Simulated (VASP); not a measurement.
Here is a VASP 6.6.1 calculation.

run.py

```python
from ase.calculators.vasp import Vasp
from ase.dft.bandgap import bandgap
from ase.io import read

atoms = read('POSCAR')
calc = Vasp(
    directory='calc',
    xc='pbe',
    pp='PBE',
    setups='recommended',
    prec='Accurate',
    encut=520,
    ediff=1e-06,
    ismear=0,
    sigma=0.05,
    lreal=False,
    lasph=True,
    nelm=100,
    algo='Fast',
    isif=2,
    lwave=False,
    lcharg=False,
    ivdw=11,
    kpts=[7, 7, 4],
    gamma=True,
    nbands=36,
)
atoms.calc = calc

print('energy (eV):', atoms.get_potential_energy())
print('free energy (eV):', atoms.get_potential_energy(force_consistent=True))
print('forces (eV/A):')
print(atoms.get_forces())
print('stress (eV/A^3, Voigt):', atoms.get_stress())
print('Fermi level (eV):', calc.get_fermi_level())
gap, top, bottom = bandgap(calc)
print('band gap (eV):', gap, 'from (spin, k, band)', top, 'to', bottom)
```

Contents of POSCAR:

```
Ca2CuS2O2
1.0
    3.8624990000      0.0000000000      0.0000000000
    0.0000000000      3.8624990000      0.0000000000
    0.0000000000      0.0000000000      7.7454740000
Cu Ca S O
1 2 2 2
Direct
    0.0000000000      0.0000000000      0.5000000000
    0.5000000000      0.5000000000      0.2918880000
    0.5000000000      0.5000000000      0.7081120000
    0.0000000000      0.0000000000      0.1383120000
    0.0000000000      0.0000000000      0.8616880000
    0.5000000000      0.0000000000      0.5000000000
    0.0000000000      0.5000000000      0.5000000000
```

Potentials or basis: VASP PAW PBE potentials, release 64 (Cu, Ca_sv, S, O).

Command:

```console
$ python run.py
```

Task: Predict the dispersion energy per atom.

Result: -0.182 eV.

Task: Predict the pressure.

Result: -1.6 GPa.

Forces in eV/Å, atoms in the order of the input:
```
Cu   0.000  0.000  0.000
Ca   0.000  0.000  0.151
Ca   0.000  0.000 -0.151
S    0.000  0.000 -0.032
S    0.000  0.000  0.032
O    0.000  0.000  0.000
O    0.000  0.000  0.000
```

Caveat: an odd number of electrons without spin polarisation forces a metal; a magnetic or distorted state may lie lower; the run has no spin polarisation; semilocal functionals often make such compounds metallic where correlation or magnetic order opens a gap, which also shifts bond lengths; pairwise dispersion overbinds metals, which lowers pressure and volume.

Run time: the PBE+D3 single point behind this (7 atoms in its input) took 7.7 min of wall time on one MPI rank of AMD EPYC 7R13 (Zen 3). The host was shared with other jobs.
